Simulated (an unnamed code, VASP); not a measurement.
# TiO2 (Anatase): VASP beside the unnamed code

One calculation is typed for both programs; each brings its own data sets. How far apart do they land? Of the first pair: The structure shown is the start of the unnamed-code relaxation below; VASP solves that cell, so the two are compared at the walk's first step.

Method: plane waves, with VASP 6.6.1 beside it; PBEsol, in the unnamed code.

## (1) The structure

It takes space group I4_1/amd (No. 141, tetragonal). Conventional cell: a = 3.851 Å, b = 3.851 Å, c = 9.066 Å, α = 90.00°, β = 90.00°, γ = 90.00°. Nearest to O lie 3 Ti at 1.95 to 1.99 Å. Nearest to Ti lie 6 O at 1.95 to 1.99 Å. Farther neighbours and most contacts between anions are not listed.

## (2) the unnamed code: relaxation, PBEsol

The unnamed code runs on its PAW soft_1 files.

The two programs are compared at the cell with which this relaxation starts, whose forces are those of its first step.

Input file input.yaml:

```yaml
crystal:
  lattice:
    - [-1.9253369987, 1.9253369987, 4.5332426178]
    - [1.9253369987, -1.9253369987, 4.5332426178]
    - [1.9253369987, 1.9253369987, -4.5332426178]
  atoms:
    - { symbol: O, position: [0.2193650158, 0.2193650158, 0.0] }
    - { symbol: O, position: [0.9693650158, 0.4693650158, 0.5] }
    - { symbol: O, position: [0.5306349842, 0.0306349842, 0.5] }
    - { symbol: O, position: [0.7806349842, 0.7806349842, 0.0] }
    - { symbol: Ti, position: [0.0, 0.0, 0.0] }
    - { symbol: Ti, position: [0.75, 0.25, 0.5] }
kpoints:
  mp_grid: { grid: [12, 12, 12] }
hamiltonian:
  xc: pbesol
  pseudopotentials: { kind: paw, paw: { folder: soft_1 }, xc_functional: pbe }
scf:
  occupations: { method: fixed }
output:
  forces: true
  stress: true
  eigenvalues: true
relax:
  adjacent_minimum: "off"
  f_tol: 0.001
  max_steps: 60
  cell: { stress_tol: 0.01, fix: [volume] }
```

Run with:

```
> dft run input.yaml --threads 8 --pin off --max-ram 16384MiB --backend cpu --events-out ev --progress --plain --runs-dir out
```

Numbers of over 12 decimals in the logs are rounded to 6 here.

What it wrote:

```text
Engine: dft, aarch64-unknown-linux-gnu
Pseudopotentials: kind: paw
Pseudopotential: O, paw, valence charge 6, recommended cutoff 420 eV (normal), soft_1/O.paw
Pseudopotential: Ti, paw, valence charge 12, recommended cutoff 420 eV (normal), soft_1/Ti.paw
Functional definition: PBEsol
  exchange = pbesol_x
  correlation = pbesol_c
Crystal: 6 atoms, lattice volume = 67.218 Å³
Basis set: ecut = 420 eV, 1315 PW (Γ), exchange–correlation on 72×72×72 points (8 copies of the dense FFT grid, shifted against one another)
Bands: 30, of which v1, the nominal top of the filled ones, is band 24 counted from 1 (23 counted from 0)
Symmetry: 16 space group operations
Space group: I41/amd (ITA 141), of the structure as read, at distance tolerance 4.1e-5 Å
k-points: 163 of 1728
Non-local potential: O, projectors of the file, l = 0: 2, l = 1: 2, l = 2: 1
Non-local potential: Ti, projectors of the file, l = 0: 3, l = 1: 2, l = 2: 3, l = 3: 1
PAW form: soft (Blöchl's): semilocal exchange-correlation on the pseudo side does not see the compensation charge
PAW frozen core: O, regenerated for the run's functional, and the local potential with it (the file was generated under x = pbe(κ = 0.804, μ = 0.219515), c = pbe(β = 0.066725))
PAW frozen core: Ti, regenerated for the run's functional, and the local potential with it (the file was generated under x = pbe(κ = 0.804, μ = 0.219515), c = pbe(β = 0.066725))
PAW one-centre angular grid: O, 110 points (default); XC on 64 Gauss nodes
PAW one-centre angular grid: Ti, 590 points (default); XC on 64 Gauss nodes
Initial density: superposition of atomic densities (chi_scale 0.1, normalization cell, long waves kept (reshape's long-wave potential 0.00 eV rms))
Initial wavefunctions: pseudopotential atomic-orbital guess
Functional: x = pbesol(κ = 0.804, μ = 0.123457), c = pbesol(β = 0.046)
SCF iter   1: F=—  HF=-7199.841982 eV  |F-HF|=—  |Δ(HF+E_count)|=         —  Δρ=4.91e-2  dr2=1.70e0  ethr=3.10e-3  ⟨swp⟩=3.8  Hψ=16354  notcnv=0  defer=333
preconditioner: auto → none  [insulator: Δε(μ)=1.704 eV  Ē_g=9.539 eV  n_scr=14 (ndim 8)  ℏωp=25.6 eV  f_vac=0.000  ε∞_Penn≈8.2]
SCF iter   2: F=—  HF=-7199.585605 eV  |F-HF|=—  |Δ(HF+E_count)|=   2.56e-1  Δρ=2.96e-2  dr2=3.21e-1  ethr=3.10e-3  ⟨swp⟩=2.0  Hψ=8687  notcnv=0  defer=396
SCF iter   3: F=—  HF=-7199.711624 eV  |F-HF|=—  |Δ(HF+E_count)|=   1.26e-1  Δρ=2.94e-2  dr2=6.47e-1  ethr=6.70e-4  ⟨swp⟩=2.6  Hψ=8168  notcnv=0  defer=471
SCF iter   4: F=—  HF=-7199.610798 eV  |F-HF|=—  |Δ(HF+E_count)|=   1.01e-1  Δρ=6.09e-3  dr2=8.72e-3  ethr=6.70e-4  ⟨swp⟩=2.2  Hψ=8829  notcnv=0  defer=295
SCF iter   5: F=—  HF=-7199.616206 eV  |F-HF|=—  |Δ(HF+E_count)|=   5.41e-3  Δρ=7.46e-4  dr2=1.33e-4  ethr=1.82e-5  ⟨swp⟩=2.0  Hψ=6971  notcnv=0  defer=649
SCF iter   6: F=—  HF=-7199.616335 eV  |F-HF|=—  |Δ(HF+E_count)|=   1.29e-4  Δρ=2.05e-4  dr2=2.73e-5  ethr=2.78e-7  ⟨swp⟩=2.0  Hψ=8847  notcnv=0  defer=585
SCF iter   7: F=—  HF=-7199.616363 eV  |F-HF|=—  |Δ(HF+E_count)|=   2.82e-5  Δρ=4.46e-5  dr2=1.54e-6  ethr=5.69e-8  ⟨swp⟩=2.3  Hψ=7555  notcnv=0  defer=284
SCF iter   8: F=-7199.616363 eV  HF=-7199.616363 eV  |F-HF|=4.81e-9  |Δ(HF+E_count)|=   2.18e-7  Δρ=4.62e-6  dr2=1.15e-8  ethr=2.08e-10  ⟨swp⟩=8.3  Hψ=23148  notcnv=0
SCF 1 converged in 8 iterations: F = -7199.616363 eV  dr2 = 1.15e-8
  greatest PAW one-centre occupation: 0.998 electrons in one spin orbital (limit 2), on the Ti atom at site 5 (counted from 0), in its partial waves of l = 0
relax step   1: F+E_penalty+E_count = -7199.61636275 eV  Δ(F+E_penalty+E_count) = +0.000e0 eV  max|allowed force component| = 6.495e-1 eV/Å  Δτ_max = 0.0000 Å  P = -3.900 GPa  Ω = 67.218 Å³  fix = [volume]  reactions: volume -3.900 GPa  (8 SCF iters, dr2 threshold 1.00e-7 eV, accepted)
[...]
relax step   9: F+E_penalty+E_count = -7199.74875247 eV  Δ(F+E_penalty+E_count) = -5.318e-5 eV  max|allowed force component| = 1.034e-4 eV/Å  Δτ_max = 0.0000 Å  P = +1.835 GPa  Ω = 67.218 Å³  fix = [volume]  reactions: volume +1.835 GPa  stress off target by 1.81e-2 GPa on what of the cell is left free  SCF on the basis re-selected at this cell (its energy is not comparable with the rows above)  (6 SCF iters)
[...]
relax step  10: F+E_penalty+E_count = -7199.74875251 eV  Δ(F+E_penalty+E_count) = -3.318e-8 eV  max|allowed force component| = 4.529e-6 eV/Å  Δτ_max = 0.0002 Å  P = +1.845 GPa  Ω = 67.218 Å³  energy of the carried Pulay correction = -8.307e-7 eV  fix = [volume]  reactions: volume +1.845 GPa  (5 SCF iters, dr2 threshold 8.18e-10 eV, accepted)
[...]
relax step  11: F+E_penalty+E_count = -7199.74877079 eV  Δ(F+E_penalty+E_count) = -1.828e-5 eV  max|allowed force component| = 9.710e-6 eV/Å  Δτ_max = 0.0000 Å  P = +1.845 GPa  Ω = 67.218 Å³  fix = [volume]  reactions: volume +1.845 GPa  stress off target by 3.32e-4 GPa on what of the cell is left free  SCF on the basis re-selected at this cell (its energy is not comparable with the rows above)  (6 SCF iters)
basis re-selected at this cell: Δ(F+E_penalty+E_count) = -1.828e-5 eV, ΔP = +0.000 GPa vs the last step (what re-selecting the basis moved, of the pressure what is left beyond the Pulay correction that the steps carried, after the strain that the cell walked since its last selection, with what the two solves' SCF thresholds leave and, on support functions, any second-order correction that the steps lacked; it is no m [...]
SCF converged after 6 iterations
Free energy (F): -7199.748771 eV
Harris-Foulkes:  -7199.748771 eV  (|F-HF|=0.00e0)
Internal energy: -7199.748771 eV  (E = F + TS)
E sigma→0 (E₀):  -7199.748771 eV
Fermi energy:    7.324474 eV
--- Per-component energies (eV) ---
  E_band       = -453.142956
  E_kinetic    = 1231.755024
  E_local      = -3651.496650  (includes V_loc(G=0)·N_el)
  E_nonlocal   = 327.473873
  E_hartree    = 1403.427085
  E_xc         = -514.909243
  E_vxc        = -655.005547  (∫ρ·V_xc dr)
  E_paw        = -2657.619679  (= ΣΔE_a)
  E_vpaw       = -512.726734  (= ΣTr[D̂ρ^β])
  E_aug_tail   = 0.002936  (compensation charges beyond the density's cutoff)
  E_ewald      = -3338.802036
  E_core_change = 0.419921  (= ΣΔE_core)
  E_smearing   = -0.000000  (= −TS)
  E_closure    = 0.000000  (closes the sum)
  Σ components = -7199.748771   (vs F -7199.748771, Δ=0.00e0)
--- Forces (eV/Å), atoms counted from 1 ---
  atom   1  O      0.00000000     0.00000000     0.00000971
  atom   2  O     -0.00000000     0.00000000     0.00000971
  atom   3  O      0.00000000    -0.00000000    -0.00000971
  atom   4  O      0.00000000    -0.00000000    -0.00000971
  atom   5  Ti     0.00000000     0.00000000     0.00000000
  atom   6  Ti     0.00000000     0.00000000     0.00000000
  max |Σ_I F_I| component: 2.22e-18 eV/Å
--- Stress (GPa, compression-positive) ---
        1.844763       0.000000      -0.000000
        0.000000       1.844763      -0.000000
        0.000000       0.000000       1.845261
  P = ⅓ Tr σ = 1.8449 GPa (18.449 kbar)
--- Band table (eV; the first three rows and the last of 163) ---
  k-point 0: bands = [... 20 lower, 6.5602, 6.5602, 6.8298, 6.8298, 9.4267, 10.2040, 11.3741, 11.3741, ... 2 higher]
  k-point 1: bands = [... 20 lower, 6.4113, 6.4644, 6.5581, 6.9338, 9.7558, 10.2530, 11.0523, 11.2432, ... 2 higher]
  k-point 2: bands = [... 20 lower, 5.9729, 6.1347, 6.6573, 7.0561, 10.3045, 10.4180, 10.6196, 11.0628, ... 2 higher]
  k-point 162: bands = [... 20 lower, 6.0389, 6.0389, 7.2009, 7.2009, 9.8010, 9.8010, 11.1600, 11.1600, ... 2 higher]
--- Relaxed structure (8 steps of the walk, 8 accepted, 3 SCFs on fresh bases) ---
  F+E_penalty+E_count = -7199.74877079 eV   max|allowed force component| = 9.710e-6 eV/Å   (the final SCF, on the basis selected at the relaxed cell)
  cell:  # Å, volume = 67.2175 Å³
    - [-1.882183, 1.882183, 4.743498]
    - [1.882183, -1.882183, 4.743498]
    - [1.882183, 1.882183, -4.743498]
  atoms:
    - { symbol: O, position: [0.208361, 0.208361, 0] }
    - { symbol: O, position: [0.958361, 0.458361, 0.5] }
    - { symbol: O, position: [0.541639, 0.041639, 0.500000] }
    - { symbol: O, position: [0.791639, 0.791639, 0] }
    - { symbol: Ti, position: [-3.75193278076094e-19, -3.7519327807609344e-19, 0] }
    - { symbol: Ti, position: [0.750000, 0.25, 0.500000] }
```

Wall time 56 s (8 threads of Arm Neoverse N1, shared host); peak memory 0.65 GiB.

In the SCF lines HF is the Harris–Foulkes energy and dr2 the Hartree energy of the density residual, in eV; the loop may stop once dr2 is under the threshold and the program's other checks hold. Hψ counts applications of the Hamiltonian.

## (3) VASP: single point, PBEsol, start cell, pair 1

The same cell, functional and mesh now go to VASP, with its own data sets.

Lines of VASP's logs that name or quote its potential files are left out.

Input file INCAR:

```
SYSTEM = TiO2
PREC = Accurate
ENCUT = 520
EDIFF = 1E-06
NELM = 120
ISMEAR = 0
SIGMA = 0.01
LREAL = .FALSE.
ALGO = Normal
GGA = PS
NBANDS = 30
LASPH = .TRUE.
LORBIT = 11
LWAVE = .FALSE.
LCHARG = .FALSE.
ISIF = 2
GGA_COMPAT = .FALSE.
EFERMI = MIDGAP
KPAR = 2
```

Input file POSCAR:

```
TiO2
1.0
   -1.9253370000      1.9253370000      4.5332430000
    1.9253370000     -1.9253370000      4.5332430000
    1.9253370000      1.9253370000     -4.5332430000
O Ti
4 2
Direct
    0.2193650329      0.2193650329      0.0000000000
    0.9693649778      0.4693649778      0.5000000000
    0.5306350222      0.0306350222      0.5000000000
    0.7806349671      0.7806349671      0.0000000000
    0.0000000000      0.0000000000      0.0000000000
    0.7499999449      0.2499999449      0.5000000000
```

Input file KPOINTS:

```
Automatic mesh
0
Gamma
12 12 12
0 0 0
```

PAW data sets: O and Ti_sv (PBE family, release 64).

Run with:

```
> mpirun -np 2 vasp_std
```

What it wrote:

```text
[banner, memory and clock lines left out]
running    2 mpi-ranks, on    1 nodes
 distrk:  each k-point on    1 cores,    2 groups
 distr:  one band on    1 cores,    1 groups

 POSCAR found type information on POSCAR O Ti
 POSCAR found :  2 types and       6 ions
|                                                                             |
|               ----> ADVICE to this user running VASP <----                  |
|                                                                             |
|     You enforced a specific xc type in the INCAR file but a different       |
|     [... a line on the potential file left out ...]
|     I HOPE YOU KNOW WHAT YOU ARE DOING!                                     |
|                                                                             |

 LDA part: xc-table for (Slater+PW92), standard interpolation
 POSCAR, INCAR and KPOINTS ok, starting setup
 FFT: planning ... GRIDC
 FFT: planning ... GRID_SOFT
 FFT: planning ... GRID
 WAVECAR not read
 entering main loop
       N       E                     dE             d eps       ncg     rms          rms(c)
DAV:   1     0.670963572060E+03    0.67096E+03   -0.24650E+04  9780   0.186E+03
DAV:   2     0.392787134990E+02   -0.63168E+03   -0.60077E+03 10610   0.550E+02
DAV:   3    -0.670635200367E+02   -0.10634E+03   -0.10404E+03 14414   0.205E+02
DAV:   4    -0.719468635479E+02   -0.48833E+01   -0.48776E+01 13644   0.446E+01
DAV:   5    -0.721594447817E+02   -0.21258E+00   -0.21255E+00 13324   0.760E+00    0.314E+01
DAV:   6    -0.567241901467E+02    0.15435E+02   -0.96318E+01 12412   0.953E+01    0.118E+01
DAV:   7    -0.563048460902E+02    0.41934E+00   -0.15235E+01 12278   0.323E+01    0.865E+00
DAV:   8    -0.562008491192E+02    0.10400E+00   -0.31935E+00 11744   0.181E+01    0.354E+00
DAV:   9    -0.560815001596E+02    0.11935E+00   -0.82230E-01 11924   0.849E+00    0.105E+00
DAV:  10    -0.560910167079E+02   -0.95165E-02   -0.94785E-02 11828   0.239E+00    0.489E-01
DAV:  11    -0.560867065002E+02    0.43102E-02   -0.24347E-02 11154   0.998E-01    0.865E-02
DAV:  12    -0.560868740092E+02   -0.16751E-03   -0.22472E-03 11166   0.498E-01    0.138E-01
DAV:  13    -0.560867254174E+02    0.14859E-03   -0.46420E-04 11714   0.228E-01    0.322E-02
DAV:  14    -0.560867265361E+02   -0.11187E-05   -0.85902E-05 13502   0.846E-02    0.149E-02
DAV:  15    -0.560867261525E+02    0.38356E-06   -0.16747E-05 12250   0.426E-02    0.454E-03
DAV:  16    -0.560867260678E+02    0.84703E-07   -0.48349E-07  5652   0.800E-03
   1 F= -.56086726E+02 E0= -.56086726E+02  d E =0.000000E+00
```

(Part 1 of 2 ends here.)

[Lines on the potential files, build, host, timing and source positions are cut from VASP's logs without a mark.]

[Logs are printed without paths, hosts, clocks, repeated set-up lines and the standing remarks that a program may print on its own settings, such as how far it seeks lower states.]

[Hosts, paths, dates, database ids (printed as entryN), source tags and the programs' standing remarks are cut or masked in the printed files.]

[VASP runs that did not converge can be left out without a line of their own.]
